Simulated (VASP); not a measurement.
# Ra (Im-3m) in VASP: further runs

Aim: see how the results for Ra move with the level of theory and the settings. Levels: LDA, PBEsol+D4, RPBE. Tasks: single point.

All numbers are computed with VASP 6.6.1; they aren't measurements. Logs are shortened: lines on timing, memory, paths and dates and some standing lists are left out, and cuts for length are marked.

### Step 1. Starting point

Symmetry: Im-3m, No. 229, cubic system. Conventional cell: a = 5.148 Å, b = 5.148 Å, c = 5.148 Å, α = 90.00°, β = 90.00°, γ = 90.00°. Ra (site symmetry m-3m) is surrounded by 8 Ra at 4.46 Å.

### Step 2. Single point, LDA

run.py reads:

```python
from ase.calculators.vasp import Vasp
from ase.dft.bandgap import bandgap
from ase.spacegroup import crystal

atoms = crystal(
    ['Ra'],
    basis=[[0.0, 0.0, 0.0]],
    spacegroup=229,
    setting=1,
    cellpar=[5.148, 5.148, 5.148, 90.0, 90.0, 90.0],
    primitive_cell=True,
)
calc = Vasp(
    directory='calc',
    xc='lda',
    pp='LDA',
    setups='recommended',
    prec='Accurate',
    encut=520,
    ediff=1e-06,
    ismear=0,
    sigma=0.1,
    lreal=False,
    lasph=True,
    nelm=100,
    algo='Normal',
    isif=2,
    lwave=False,
    lcharg=False,
    kpts=[7, 7, 7],
    gamma=True,
)
atoms.calc = calc

print('energy (eV):', atoms.get_potential_energy())
print('free energy (eV):', atoms.get_potential_energy(force_consistent=True))
print('forces (eV/A):')
print(atoms.get_forces())
print('stress (eV/A^3, Voigt):', atoms.get_stress())
print('Fermi level (eV):', calc.get_fermi_level())
gap, top, bottom = bandgap(calc)
print('band gap (eV):', gap, 'from (spin, k, band)', top, 'to', bottom)
```

Potentials or basis: VASP PAW LDA potentials, release 64 (Ra_sv).

The run is started by

```
$ python run.py
```

What it wrote:

```text
energy (eV): -1.66979385
free energy (eV): -1.67235717
forces (eV/A):
[[-0.  0.  0.]]
stress (eV/A^3, Voigt): [ 0.00547603  0.00547603  0.00547603 -0.         -0.          0.        ]
Fermi level (eV): 2.5386504
band gap (eV): 0.0 from (spin, k, band) (None, None, None) to (None, None, None)
```

OUTCAR:

```text
ENCUT = 520.000000
   EDIFF = 1.00e-06
   PREC = Accurate
   ISIF = 2
   ISMEAR = 0
   NELM = 100
   LASPH = .TRUE.
   LREAL = .FALSE.

 ion  position               nearest neighbor table
   1  0.000  0.000  0.000-

  LATTYP: Found a body centered cubic cell.
 ALAT       =     5.1480000000

  Lattice vectors:

 A1 = (  -2.5740000000,   2.5740000000,   2.5740000000)
 A2 = (   2.5740000000,  -2.5740000000,   2.5740000000)
 A3 = (   2.5740000000,   2.5740000000,  -2.5740000000)

Analysis of symmetry for initial positions (statically):
=====================================================================
 Subroutine PRICEL returns:
 Original cell was already a primitive cell.

 Routine SETGRP: Setting up the symmetry group for a
 body centered cubic supercell.

 Subroutine GETGRP returns: Found 48 space group operations
 (whereof 48 operations were pure point group operations)
 out of a pool of 48 trial point group operations.

The static configuration has the point symmetry O_h .

Analysis of symmetry for dynamics (positions and initial velocities):
=====================================================================
 Subroutine PRICEL returns:
 Original cell was already a primitive cell.

 Routine SETGRP: Setting up the symmetry group for a
 body centered cubic supercell.

 Subroutine GETGRP returns: Found 48 space group operations
 (whereof 48 operations were pure point group operations)
 out of a pool of 48 trial point group operations.

The dynamic configuration has the point symmetry O_h .

 Subroutine INISYM returns: Found 48 space group operations
 (whereof 48 operations are pure point group operations),
 and found     1 'primitive' translations

----------------------------------------------------------------------------------------

                                     Primitive cell

  volume of cell :      68.2159

  direct lattice vectors                    reciprocal lattice vectors
    -2.574000000  2.574000000  2.574000000     0.000000000  0.194250194  0.194250194
     2.574000000 -2.574000000  2.574000000     0.194250194  0.000000000  0.194250194
     2.574000000  2.574000000 -2.574000000     0.194250194  0.194250194  0.000000000

  length of vectors
     4.458298779  4.458298779  4.458298779     0.274711259  0.274711259  0.274711259

  position of ions in fractional coordinates (direct lattice)
     0.000000000  0.000000000  0.000000000

  ion indices of the primitive-cell ions
   primitive index   ion index
                 1           1

----------------------------------------------------------------------------------------

 KPOINTS: KPOINTS created by Atomic Simulation Env

Automatic generation of k-mesh.
 Grid dimensions read from file:
 generate k-points for:    7    7    7

 Generating k-lattice:

  Cartesian coordinates                     Fractional coordinates (reciprocal lattice)
     0.000000000  0.027750028  0.027750028     0.142857143  0.000000000  0.000000000
     0.027750028  0.000000000  0.027750028     0.000000000  0.142857143  0.000000000
     0.027750028  0.027750028  0.000000000     0.000000000  0.000000000  0.142857143

  Length of vectors
     0.039244466  0.039244466  0.039244466

  Shift w.r.t. Gamma in fractional coordinates (k-lattice)
     0.000000000  0.000000000  0.000000000

 Subroutine IBZKPT returns following result:
 ===========================================

 Found     20 irreducible k-points:

 Following reciprocal coordinates:
            Coordinates               Weight
  0.000000  0.000000  0.000000      1.000000
  0.142857  0.000000  0.000000     12.000000
  0.285714  0.000000  0.000000     12.000000
  0.428571  0.000000  0.000000     12.000000
  0.142857  0.142857  0.000000     24.000000
  0.285714  0.142857  0.000000     48.000000
[... 12 lines left out ...]
 -0.428571 -0.428571  0.285714      8.000000
 -0.428571  0.428571  0.428571      6.000000
   k-points           NKPTS =     20   k-points in BZ     NKDIM =     20   number of bands    NBANDS=      9
   number of dos      NEDOS =    301   number of ions     NIONS =      1
   total plane-waves  NPLWV =  46656
   dimension x,y,z NGX =    36 NGY =   36 NGZ =   36
   dimension x,y,z NGXF=    72 NGYF=   72 NGZF=   72
   ions per type =               1
   NGX,Y,Z   is equivalent  to a cutoff of  13.42, 13.42, 13.42 a.u.
   NGXF,Y,Z  is equivalent  to a cutoff of  26.85, 26.85, 26.85 a.u.
 SYSTEM =  unknown system
   PREC   = accura    normal or accurate (medium, high low for compatibility)
   ISTART =      0    job   : 0-new  1-cont  2-samecut
   ICHARG =      2    charge: 1-file 2-atom 10-const
   ISPIN  =      1    spin polarized calculation?
   LNONCOLLINEAR =      F non collinear calculations
   LSORBIT =      F    spin-orbit coupling
   LASPH  =      T    aspherical Exc in radial PAW
   ENCUT  =  520.0 eV  38.22 Ry    6.18 a.u.   8.29  8.29  8.29*2*pi/ulx,y,z
   NELM   =    100;   NELMIN=  2; NELMDL= -5     # of ELM steps
   EDIFF  = 0.1E-05   stopping-criterion for ELM
   LREAL  =      F    real-space projection
   EDIFFG = 0.1E-04   stopping-criterion for IOM
   NSW    =      0    number of steps for IOM
   IBRION =     -1    ionic relax: 0-MD 1-quasi-New 2-CG
   NFREE  =      0    steps in history (QN), initial steepest desc. (CG)
   ISIF   =      2    stress and relaxation
   ISYM   =      2    0-nonsym 1-usesym 2-fastsym
   POTIM  = 0.5000    time-step for ionic-motion
   TEBEG  =    0.0;   TEEND  =   0.0 temperature during run
   PSTRESS=    0.0 pullay stress
   NELECT =      10.0000    total number of electrons
   NUPDOWN=      -1.0000    fix difference up-down
   EMIN   =  10.00;   EMAX   =-10.00  energy-range for DOS
   EFERMI =   0.00;   METHOD = LEGACY
   ISMEAR =     0;   SIGMA  =   0.10  broadening in eV -4-tet -1-fermi 0-gaus
   EFERMI_NEDOS =   21; number of points for ismear=-14 and -15
   IALGO  =     38    algorithm
   IMIX   =      4    mixing-type and parameters
     AMIX     =   0.40;   BMIX     =  1.00
     AMIX_MAG =   1.60;   BMIX_MAG =  1.00
  volume/ion in A,a.u.               =      68.22       460.34
  Fermi-wavevector in a.u.,A,eV,Ry     =   0.863203  1.631217 10.137966  0.745119
  Thomas-Fermi vector in A             =   1.981118
   LORBIT       =      0    0 simple, 1 ext, 2 COOP (PROOUT), +10 PAW based schemes
   GGA     = CA    functional components
   LHFCALC =     F    Hartree Fock is set to
   AEXX    =    0.0000 exact exchange contribution
   IVDW    =     0    specifies the selected vdW correction
   LEPSILON=     F    determine dielectric tensor
   LRPA    =     F    only Hartree local field effects (RPA)
 non-spin polarized calculation
 Gauss-broadening in eV      SIGMA  =   0.10
  energy-cutoff  :      520.00
  volume of cell :       68.22
 maximum number of plane-waves:      1878
 NGX is ok and might be reduce to    36
   NGX = 17   NGY = 17   NGZ = 17

 number of electron      10.0000000 magnetization

 Free energy of the ion-electron system (eV)
  ---------------------------------------------------
  ext. energy  EPLUGINS =         0.00000000
  ---------------------------------------------------
  free energy    TOTEN  =        -1.67235717 eV

  energy without entropy =       -1.66723053  energy(sigma->0) =       -1.66979385

 E-fermi :   2.5387     XC(G=0):  -7.8072

 val. band max:        2.4707369697   @ k =  -0.4286  -0.4286   0.2857
 cond. band min:       2.6806856692   @ k =  -0.4286   0.4286   0.2857
 fundamental gap:      0.2099486995
 Fermi energy:         2.5386504031

 k-point     1 :       0.0000    0.0000    0.0000
  band No.  band energies     occupation
      1     -28.2406      2.00000
      2      -9.7233      2.00000
      3      -9.7233      2.00000
      4      -9.7233      2.00000
      5      -0.5755      2.00000
      6       4.6305      0.00000
      7       4.6305      0.00000
      8       4.6305      0.00000
      9       6.1989      0.00000
[... 217 lines left out ...]
 k-point    20 :      -0.4286    0.4286    0.4286
  band No.  band energies     occupation
      1     -28.1902      2.00000
      2     -10.1468      2.00000
      3     -10.1238      2.00000
      4     -10.1238      2.00000
      5       2.2070      2.00000
      6       2.2483      1.99996
      7       5.9658      0.00000
      8       6.0504      0.00000
      9       6.0504      0.00000

------------------------ aborting loop because EDIFF is reached ----------------------------------------

  FORCE on cell =-STRESS in cart. coord.  units (eV):
  Direction    XX          YY          ZZ          XY          YZ          ZX
  --------------------------------------------------------------------------------------
  -------------------------------------------------------------------------------------
  Total       -0.3735520     -0.3735520     -0.3735520     -0.0000000     -0.0000000      0.0000000
  in kB       -8.7735632     -8.7735632     -8.7735632     -0.0000000     -0.0000000      0.0000000
  external PRESSURE =      -8.7735632 kB  Pullay stress =       0.0000000 kB

 VOLUME and BASIS-vectors are now :
 -----------------------------------------------------------------------------
  energy-cutoff  :      520.00
  volume of cell :       68.22
      direct lattice vectors                 reciprocal lattice vectors
    -2.574000000  2.574000000  2.574000000     0.000000000  0.194250194  0.194250194
     2.574000000 -2.574000000  2.574000000     0.194250194  0.000000000  0.194250194
     2.574000000  2.574000000 -2.574000000     0.194250194  0.194250194  0.000000000

 POSITION                                       TOTAL-FORCE (eV/Angst)
 -----------------------------------------------------------------------------------
      0.00000      0.00000      0.00000        -0.000000      0.000000      0.000000
 -----------------------------------------------------------------------------------
    total drift:                               -0.000000      0.000000      0.000000

  FREE ENERGIE OF THE ION-ELECTRON SYSTEM (eV)
  ---------------------------------------------------
  free  energy   TOTEN  =        -1.6723571662 eV

  energy  without entropy=       -1.6672305270  energy(sigma->0) =       -1.66979385
```

INCAR:

```text
ENCUT = 520.000000
SIGMA = 0.100000
EDIFF = 1.00e-06
ALGO = Normal
PREC = Accurate
ISIF = 2
ISMEAR = 0
NELM = 100
LASPH = .TRUE.
LCHARG = .FALSE.
LWAVE = .FALSE.
LREAL = .FALSE.
```

It took 9.9 s on 1 thread of Intel Xeon Platinum 8488C (Sapphire Rapids), shared host; peak memory 0.17 GiB.

Results:

| Property | Result |
| --- | --- |
| Free energy | -1.6724 eV |
| Pressure | -0.9 GPa |
| Band gap on the k mesh | none (metal or under the smearing width) |

Caveat: spin-orbit coupling is left out, which moves the levels of the heavy elements.

(Part 1 of 2 ends here.)
